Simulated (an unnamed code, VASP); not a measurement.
# Cross-check of Cu3N between VASP and the unnamed code

Wanted: the spread between two codes on one cell, functional and k mesh. The cell is taken from a series of runs on this material, whose earlier steps may have relaxed, scaled, displaced or heated it; both programs get it as it stands.

Main program and level: unnamed code; plane waves, with VASP 6.6.1 beside it; LDA.

### 1. The starting structure

Symmetry: Pm-3m, No. 221, cubic system. Conventional cell: a = 3.719 Å, b = 3.719 Å, c = 3.719 Å, α = 90.00°, β = 90.00°, γ = 90.00°. Nearest to Cu lie 2 N at 1.86 Å. Nearest to N lie 6 Cu at 1.86 Å. Farther neighbours and most contacts between anions are not listed.

As a file:

```xyz
4
Lattice="3.7194 0.0000 0.0000 0.0000 3.7194 0.0000 0.0000 0.0000 3.7194" Properties=species:S:1:pos:R:3 pbc="T T T"
Cu    1.8597    0.0000    0.0000
Cu    0.0000    1.8597    0.0000
Cu    0.0000    0.0000    1.8597
N     0.0000    0.0000    0.0000
```

### 2. VASP: zone-centre phonons, LDA

Second derivatives magnify differences that forces hide, and they need a tight electronic threshold.

Lines of VASP's logs that name or quote its potential files are left out.

The input, INCAR:

```
SYSTEM = Cu3N
PREC = Accurate
ENCUT = 600
EDIFF = 1E-08
NELM = 120
ISMEAR = 1
SIGMA = 0.2
LREAL = .FALSE.
ALGO = Normal
GGA = PW92
NBANDS = 25
LASPH = .TRUE.
LORBIT = 11
LWAVE = .FALSE.
LCHARG = .FALSE.
ISIF = 2
IBRION = 8
GGA_COMPAT = .FALSE.
KPAR = 2
```

The input, POSCAR:

```
Cu3N
1.0
    3.7194370930      0.0000000000      0.0000000000
    0.0000000000      3.7194370930      0.0000000000
    0.0000000000      0.0000000000      3.7194370930
Cu N
3 1
Direct
    0.5000000000      0.0000000000      0.0000000000
    0.0000000000      0.5000000000      0.0000000000
    0.0000000000      0.0000000000      0.5000000000
    0.0000000000      0.0000000000      0.0000000000
```

The input, KPOINTS:

```
Automatic mesh
0
Gamma
12 12 12
0 0 0
```

PAW data sets: Cu and N (LDA family, release 64).

Launch:

```console
> mpirun -np 2 vasp_std
```

Numbers of over 12 decimals in the logs are rounded to 6 here.

The program printed:

```text
[banner, memory and clock lines left out]
running    2 mpi-ranks, on    1 nodes
 distrk:  each k-point on    1 cores,    2 groups
 distr:  one band on    1 cores,    1 groups

 POSCAR found type information on POSCAR CuN
 POSCAR found :  2 types and       4 ions
|                                                                             |
|               ----> ADVICE to this user running VASP <----                  |
|                                                                             |
|     You enforced a specific xc type in the INCAR file but a different       |
|     [... a line on the potential file left out ...]
|     I HOPE YOU KNOW WHAT YOU ARE DOING!                                     |
|                                                                             |

 LDA part: xc-table for (Slater(with rela. corr.)+PW92), standard interpolation
 POSCAR, INCAR and KPOINTS ok, starting setup
 FFT: planning ... GRIDC
 FFT: planning ... GRID_SOFT
 FFT: planning ... GRID
 WAVECAR not read
 entering main loop
       N       E                     dE             d eps       ncg     rms          rms(c)
DAV:   1     0.305017791915E+03    0.30502E+03   -0.19396E+04  4248   0.278E+03
DAV:   2     0.102929387899E+02   -0.29472E+03   -0.28367E+03  4213   0.412E+02
DAV:   3    -0.258793739153E+02   -0.36172E+02   -0.34800E+02  5836   0.179E+02
DAV:   4    -0.271081819481E+02   -0.12288E+01   -0.12199E+01  5921   0.355E+01
DAV:   5    -0.271192071533E+02   -0.11025E-01   -0.11018E-01  6018   0.336E+00    0.161E+01
DAV:   6    -0.245035195460E+02    0.26157E+01   -0.43021E+01  5658   0.154E+02    0.983E+00
DAV:   7    -0.221978672563E+02    0.23057E+01   -0.10283E+01  5024   0.841E+01    0.261E+00
DAV:   8    -0.222092223940E+02   -0.11355E-01   -0.73061E-01  5573   0.705E+00    0.148E+00
DAV:   9    -0.221711149260E+02    0.38107E-01   -0.33552E-02  5949   0.305E+00    0.292E-01
DAV:  10    -0.221702925650E+02    0.82236E-03   -0.90715E-03  6064   0.151E+00    0.117E-01
DAV:  11    -0.221699818545E+02    0.31071E-03   -0.14899E-03  6042   0.680E-01    0.472E-02
DAV:  12    -0.221699441620E+02    0.37692E-04   -0.22326E-04  6665   0.175E-01    0.121E-02
DAV:  13    -0.221699447025E+02   -0.54043E-06   -0.21844E-05  5194   0.413E-02    0.601E-03
DAV:  14    -0.221699443467E+02    0.35574E-06   -0.22290E-06  5977   0.137E-02    0.199E-03
DAV:  15    -0.221699442928E+02    0.53980E-07   -0.51466E-07  6750   0.135E-02    0.107E-03
DAV:  16    -0.221699442906E+02    0.21882E-08   -0.32948E-08  4313   0.249E-03
   1 F= -.22169944E+02 E0= -.22170183E+02  d E =0.715512E-03
 Linear response reoptimize wavefunctions to high precision
DAV:   1    -0.221699442850E+02    0.55279E-08   -0.17308E-08  5015   0.120E-03
DAV:   2    -0.221699442851E+02   -0.83674E-10   -0.85300E-10  2283   0.321E-04
 Linear response DOF=           3
 Linear response progress:
  Degree of freedom:   1/  3
       N       E                     dE             d eps       ncg     rms          rms(c)
RMM:   1    -0.249228962061E+00   -0.24923E+00   -0.34590E-01 14754   0.768E+00
RMM:   2    -0.241525880431E+00    0.77031E-02   -0.13867E-02 12110   0.184E+00    0.119E-01
RMM:   3    -0.242703712642E+00   -0.11778E-02   -0.43702E-03 14759   0.542E-01    0.750E-02
RMM:   4    -0.243056088560E+00   -0.35238E-03   -0.20421E-04 13715   0.140E-01    0.156E-02
RMM:   5    -0.243186108418E+00   -0.13002E-03   -0.47254E-05 15390   0.493E-02    0.442E-03
RMM:   6    -0.243205306210E+00   -0.19198E-04   -0.27660E-06 12771   0.146E-02    0.275E-03
RMM:   7    -0.243228121925E+00   -0.22816E-04    0.22799E-07 12804   0.968E-03    0.101E-03
RMM:   8    -0.243231753532E+00   -0.36316E-05   -0.10301E-06 14299   0.413E-03    0.304E-04
RMM:   9    -0.243230836851E+00    0.91668E-06    0.10347E-07 14937   0.148E-03    0.204E-04
RMM:  10    -0.243229082777E+00    0.17541E-05   -0.93561E-08 15741   0.547E-04    0.688E-05
RMM:  11    -0.243229650124E+00   -0.56735E-06   -0.64535E-09 14995   0.273E-04    0.159E-05
RMM:  12    -0.243229768255E+00   -0.11813E-06   -0.40463E-08 16384   0.208E-04    0.284E-06
RMM:  13    -0.243229765928E+00    0.23270E-08    0.14420E-09 16524   0.186E-04    0.210E-06
 first order change of Fermi-energy   0.99012E-03
 force on displaced ion       1 direction 1 : -25.669   0.000  -0.000
 Linear response progress:
  Degree of freedom:   2/  3
       N       E                     dE             d eps       ncg     rms          rms(c)
RMM:   1    -0.247080599226E+00   -0.24708E+00   -0.16545E-01 24777   0.509E+00
RMM:   2    -0.244337442774E+00    0.27432E-02   -0.10030E-02 21244   0.148E+00    0.165E-01
RMM:   3    -0.244871569779E+00   -0.53413E-03   -0.29811E-03 25953   0.423E-01    0.108E-01
RMM:   4    -0.245332714577E+00   -0.46114E-03   -0.41222E-04 25386   0.162E-01    0.170E-02
RMM:   5    -0.245240868272E+00    0.91846E-04   -0.23368E-05 25798   0.359E-02    0.653E-03
RMM:   6    -0.245232352341E+00    0.85159E-05   -0.20459E-06 24763   0.136E-02    0.169E-03
RMM:   7    -0.245230557553E+00    0.17948E-05   -0.33655E-07 22948   0.720E-03    0.715E-04
RMM:   8    -0.245225372063E+00    0.51855E-05   -0.27699E-07 26661   0.271E-03    0.479E-04
RMM:   9    -0.245221338535E+00    0.40335E-05    0.63004E-09 26463   0.910E-04    0.183E-04
RMM:  10    -0.245220443455E+00    0.89508E-06   -0.22053E-08 26147   0.424E-04    0.798E-05
RMM:  11    -0.245219570216E+00    0.87324E-06   -0.10466E-09 27312   0.340E-04    0.318E-05
RMM:  12    -0.245219456306E+00    0.11391E-06   -0.13989E-08 26211   0.225E-04    0.126E-05
RMM:  13    -0.245219475689E+00   -0.19383E-07   -0.12863E-08 28710   0.192E-04    0.671E-06
RMM:  14    -0.245219566651E+00   -0.90962E-07   -0.13002E-08 29261   0.178E-04    0.183E-06
RMM:  15    -0.245219582226E+00   -0.15574E-07   -0.13490E-08 29966   0.172E-04    0.505E-07
RMM:  16    -0.245219579991E+00    0.22343E-08   -0.13098E-08 25503   0.172E-04    0.135E-07
 first order change of Fermi-energy   0.12364E-03
 force on displaced ion       1 direction 2 :   0.000  -2.147   0.000
 Linear response progress:
  Degree of freedom:   3/  3
       N       E                     dE             d eps       ncg     rms          rms(c)
RMM:   1    -0.243391818128E+00   -0.24339E+00    0.19089E-01 18811   0.477E+00
RMM:   2    -0.231943180550E+00    0.11449E-01   -0.33294E-02 12316   0.217E+00    0.154E-01
RMM:   3    -0.234241927949E+00   -0.22987E-02   -0.10422E-02 15110   0.615E-01    0.588E-02
RMM:   4    -0.234940689160E+00   -0.69876E-03   -0.49278E-04 14709   0.151E-01    0.218E-02
RMM:   5    -0.235264447713E+00   -0.32376E-03   -0.82806E-05 15442   0.594E-02    0.747E-03
RMM:   6    -0.235208500229E+00    0.55947E-04   -0.74743E-06 12946   0.239E-02    0.376E-03
RMM:   7    -0.235187882387E+00    0.20618E-04   -0.13144E-07 13115   0.155E-02    0.130E-03
RMM:   8    -0.235205361023E+00   -0.17479E-04   -0.10093E-06 14625   0.669E-03    0.501E-04
RMM:   9    -0.235207353431E+00   -0.19924E-05   -0.99517E-08 15000   0.213E-03    0.315E-04
RMM:  10    -0.235206998906E+00    0.35452E-06   -0.70654E-09 14632   0.995E-04    0.124E-04
RMM:  11    -0.235206417582E+00    0.58132E-06   -0.14728E-08 13893   0.580E-04    0.349E-05
RMM:  12    -0.235206392260E+00    0.25322E-07    0.17362E-08 16389   0.333E-04    0.174E-05
RMM:  13    -0.235206332916E+00    0.59344E-07    0.56334E-09 15625   0.230E-04    0.665E-06
RMM:  14    -0.235206301271E+00    0.31645E-07    0.83347E-09 16907   0.207E-04    0.158E-06
RMM:  15    -0.235206305235E+00   -0.39639E-08    0.95302E-09 17399   0.201E-04    0.557E-07
 first order change of Fermi-energy  -0.11291E-02
 force on displaced ion       4 direction 1 : -21.624   0.000  -0.000
 Linear response finished
```

OUTCAR, selected parts (step 2):

```text
ion  position               nearest neighbor table
   1  0.500  0.000  0.000-   4 1.86   4 1.86   2 2.63   3 2.63   2 2.63   2 2.63   3 2.63   3 2.63
                             3 2.63   2 2.63
   2  0.000  0.500  0.000-   4 1.86   4 1.86   1 2.63   3 2.63   1 2.63   3 2.63   3 2.63   3 2.63
                             1 2.63   1 2.63
   3  0.000  0.000  0.500-   4 1.86   4 1.86   1 2.63   1 2.63   2 2.63   2 2.63   2 2.63   2 2.63
                             1 2.63   1 2.63
   4  0.000  0.000  0.000-   1 1.86   2 1.86   3 1.86   3 1.86   2 1.86   1 1.86

  LATTYP: Found a simple cubic cell.
 ALAT       =     3.7194370930

 Subroutine GETGRP returns: Found 48 space group operations
 (whereof 48 operations were pure point group operations)

The static configuration has the point symmetry O_h .

 Found     84 irreducible k-points:

   k-points           NKPTS =     84   k-points in BZ     NKDIM =     84   number of bands    NBANDS=     25

   dimension x,y,z NGX =    30 NGY =   30 NGZ =   30
   dimension x,y,z NGXF=    60 NGYF=   60 NGZF=   60

   ENCUT  =  600.0 eV  44.10 Ry    6.64 a.u.   7.43  7.43  7.43*2*pi/ulx,y,z

   NELECT =      38.0000    total number of electrons

 k-points in reciprocal lattice and weights: Automatic mesh
   0.00000000  0.00000000  0.00000000       0.001
   0.08333333  0.00000000  0.00000000       0.003
   0.16666667  0.00000000  0.00000000       0.003
   0.25000000  0.00000000  0.00000000       0.003
   0.33333333  0.00000000  0.00000000       0.003
   0.41666667  0.00000000  0.00000000       0.003
   0.50000000  0.00000000  0.00000000       0.002
   0.08333333  0.08333333  0.00000000       0.007
   0.16666667  0.08333333  0.00000000       0.014
[...]
0.50000000  0.50000000  0.41666667       0.003
   0.50000000  0.50000000  0.50000000       0.001

 average (electrostatic) potential at core
       1 -66.7779       2 -66.7779       3 -66.7779       4 -64.2553

  Total        0.2932774      0.2932774      0.2932774      0.0000000      0.0000000      0.0000000
  in kB        9.1318230      9.1318230      9.1318230      0.0000000      0.0000000      0.0000000
  external PRESSURE =       9.1318230 kB  Pullay stress =       0.0000000 kB

  energy-cutoff  :      600.00
  volume of cell :       51.46
      direct lattice vectors                 reciprocal lattice vectors
     3.719437093  0.000000000  0.000000000     0.268857888  0.000000000  0.000000000
     0.000000000  3.719437093  0.000000000     0.000000000  0.268857888  0.000000000
     0.000000000  0.000000000  3.719437093     0.000000000  0.000000000  0.268857888

 POSITION                                       TOTAL-FORCE (eV/Angst)
 -----------------------------------------------------------------------------------
      1.85972      0.00000      0.00000         0.000000      0.000000      0.000000
      0.00000      1.85972      0.00000         0.000000      0.000000      0.000000
      0.00000      0.00000      1.85972         0.000000      0.000000      0.000000
      0.00000      0.00000      0.00000         0.000000      0.000000      0.000000
 -----------------------------------------------------------------------------------
    total drift:                                0.000000      0.000000      0.000000

 Eigenvectors and eigenvalues of the dynamical matrix
 ----------------------------------------------------

   1 f  =   21.506270 THz   135.127877 2PiTHz  717.371935 cm-1    88.942744 meV
             X         Y         Z           dx          dy          dz
      1.859719  0.000000  0.000000    -0.435422    0.000028    0.000000
      0.000000  1.859719  0.000000     0.006212   -0.001947    0.000000
      0.000000  0.000000  1.859719     0.006212    0.000028   -0.000000
      0.000000  0.000000  0.000000     0.900172    0.004024   -0.000000

   2 f  =   21.506270 THz   135.127877 2PiTHz  717.371935 cm-1    88.942744 meV
             X         Y         Z           dx          dy          dz
      1.859719  0.000000  0.000000    -0.000000   -0.000000    0.006212
      0.000000  1.859719  0.000000     0.000000    0.000000    0.006212
      0.000000  0.000000  1.859719     0.000000   -0.000000   -0.435427
      0.000000  0.000000  0.000000     0.000000   -0.000000    0.900181

   3 f  =   21.506270 THz   135.127877 2PiTHz  717.371935 cm-1    88.942744 meV
             X         Y         Z           dx          dy          dz
      1.859719  0.000000  0.000000     0.001947    0.006212    0.000000
      0.000000  1.859719  0.000000    -0.000028   -0.435422   -0.000000
      0.000000  0.000000  1.859719    -0.000028    0.006212   -0.000000
      0.000000  0.000000  0.000000    -0.004024    0.900172    0.000000

   4 f  =    4.702239 THz    29.545040 2PiTHz  156.849814 cm-1    19.446890 meV
             X         Y         Z           dx          dy          dz
      1.859719  0.000000  0.000000    -0.037506   -0.144279   -0.410759
      0.000000  1.859719  0.000000     0.023149    0.233761   -0.410759
      0.000000  0.000000  1.859719     0.023149   -0.144279    0.665512
      0.000000  0.000000  0.000000    -0.018462    0.115064    0.327584

   5 f  =    4.702239 THz    29.545040 2PiTHz  156.849814 cm-1    19.446890 meV
             X         Y         Z           dx          dy          dz
      1.859719  0.000000  0.000000    -0.695658    0.075597   -0.002356
      0.000000  1.859719  0.000000     0.429366   -0.122482   -0.002356
      0.000000  0.000000  1.859719     0.429366    0.075597    0.003817
      0.000000  0.000000  0.000000    -0.342423   -0.060289    0.001879

   6 f  =    4.702239 THz    29.545040 2PiTHz  156.849814 cm-1    19.446890 meV
             X         Y         Z           dx          dy          dz
      1.859719  0.000000  0.000000     0.116661    0.404406   -0.146106
      0.000000  1.859719  0.000000    -0.072004   -0.655218   -0.146106
      0.000000  0.000000  1.859719    -0.072004    0.404406    0.236720
      0.000000  0.000000  0.000000     0.057424   -0.322517    0.116520

   7 f  =    2.841710 THz    17.854988 2PiTHz   94.789230 cm-1    11.752361 meV
             X         Y         Z           dx          dy          dz
      1.859719  0.000000  0.000000    -0.000000    0.704041   -0.062627
      0.000000  1.859719  0.000000     0.020088   -0.000000    0.062627
      0.000000  0.000000  1.859719    -0.020088   -0.704041    0.000000
      0.000000  0.000000  0.000000    -0.000000   -0.000000    0.000000

   8 f  =    2.841710 THz    17.854988 2PiTHz   94.789230 cm-1    11.752361 meV
             X         Y         Z           dx          dy          dz
      1.859719  0.000000  0.000000     0.000000    0.022479    0.026171
      0.000000  1.859719  0.000000    -0.706265   -0.000000   -0.026171
      0.000000  0.000000  1.859719     0.706265   -0.022479   -0.000000
      0.000000  0.000000  0.000000     0.000000   -0.000000    0.000000

   9 f  =    2.841710 THz    17.854988 2PiTHz   94.789230 cm-1    11.752361 meV
             X         Y         Z           dx          dy          dz
      1.859719  0.000000  0.000000     0.000000   -0.061809   -0.703842
      0.000000  1.859719  0.000000    -0.028049   -0.000000    0.703842
      0.000000  0.000000  1.859719     0.028049    0.061809   -0.000000
      0.000000  0.000000  0.000000    -0.000000   -0.000000   -0.000000

  10 f/i=    0.008360 THz     0.052526 2PiTHz    0.278850 cm-1     0.034573 meV
             X         Y         Z           dx          dy          dz
      1.859719  0.000000  0.000000     0.541484   -0.134723   -0.000230
      0.000000  1.859719  0.000000     0.540125   -0.135062   -0.000230
      0.000000  0.000000  1.859719     0.540125   -0.134723   -0.000230
      0.000000  0.000000  0.000000     0.254466   -0.063471   -0.000108

  11 f/i=    0.008360 THz     0.052526 2PiTHz    0.278850 cm-1     0.034573 meV
             X         Y         Z           dx          dy          dz
      1.859719  0.000000  0.000000    -0.134446   -0.537570   -0.054028
      0.000000  1.859719  0.000000    -0.134109   -0.538922   -0.054028
      0.000000  0.000000  1.859719    -0.134109   -0.537570   -0.054164
      0.000000  0.000000  0.000000    -0.063182   -0.253263   -0.025454

  12 f/i=    0.008360 THz     0.052526 2PiTHz    0.278850 cm-1     0.034573 meV
             X         Y         Z           dx          dy          dz
      1.859719  0.000000  0.000000     0.012886    0.052477   -0.554046
      0.000000  1.859719  0.000000     0.012854    0.052610   -0.554046
      0.000000  0.000000  1.859719     0.012854    0.052477   -0.555439
      0.000000  0.000000  0.000000     0.006056    0.024723   -0.261025

 ELASTIC MODULI CONTR FROM IONIC RELAXATION (kBar)
 Direction    XX          YY          ZZ          XY          YZ          ZX
 --------------------------------------------------------------------------------
 XX           0.0000      0.0000      0.0000      0.0000      0.0000      0.0000
 YY           0.0000      0.0000      0.0000      0.0000      0.0000      0.0000
 ZZ           0.0000      0.0000      0.0000      0.0000      0.0000      0.0000
 XY           0.0000      0.0000      0.0000      0.0000      0.0000      0.0000
 YZ           0.0000      0.0000      0.0000      0.0000      0.0000      0.0000
 ZX           0.0000      0.0000      0.0000      0.0000      0.0000      0.0000
 --------------------------------------------------------------------------------
```

This run has no spin polarisation, so a moment on Cu, if there is one, isn't seen.

[end of part 1 of 2]

[Lines on the potential files, build, host, timing and source positions are cut from VASP's logs without a mark.]

[Logs are printed without paths, hosts, clocks, repeated set-up lines and the standing remarks that a program may print on its own settings, such as how far it seeks lower states.]

[Hosts, paths, dates, database ids (printed as entryN), source tags and the programs' standing remarks are cut or masked in the printed files.]

[VASP runs that did not converge can be left out without a line of their own.]
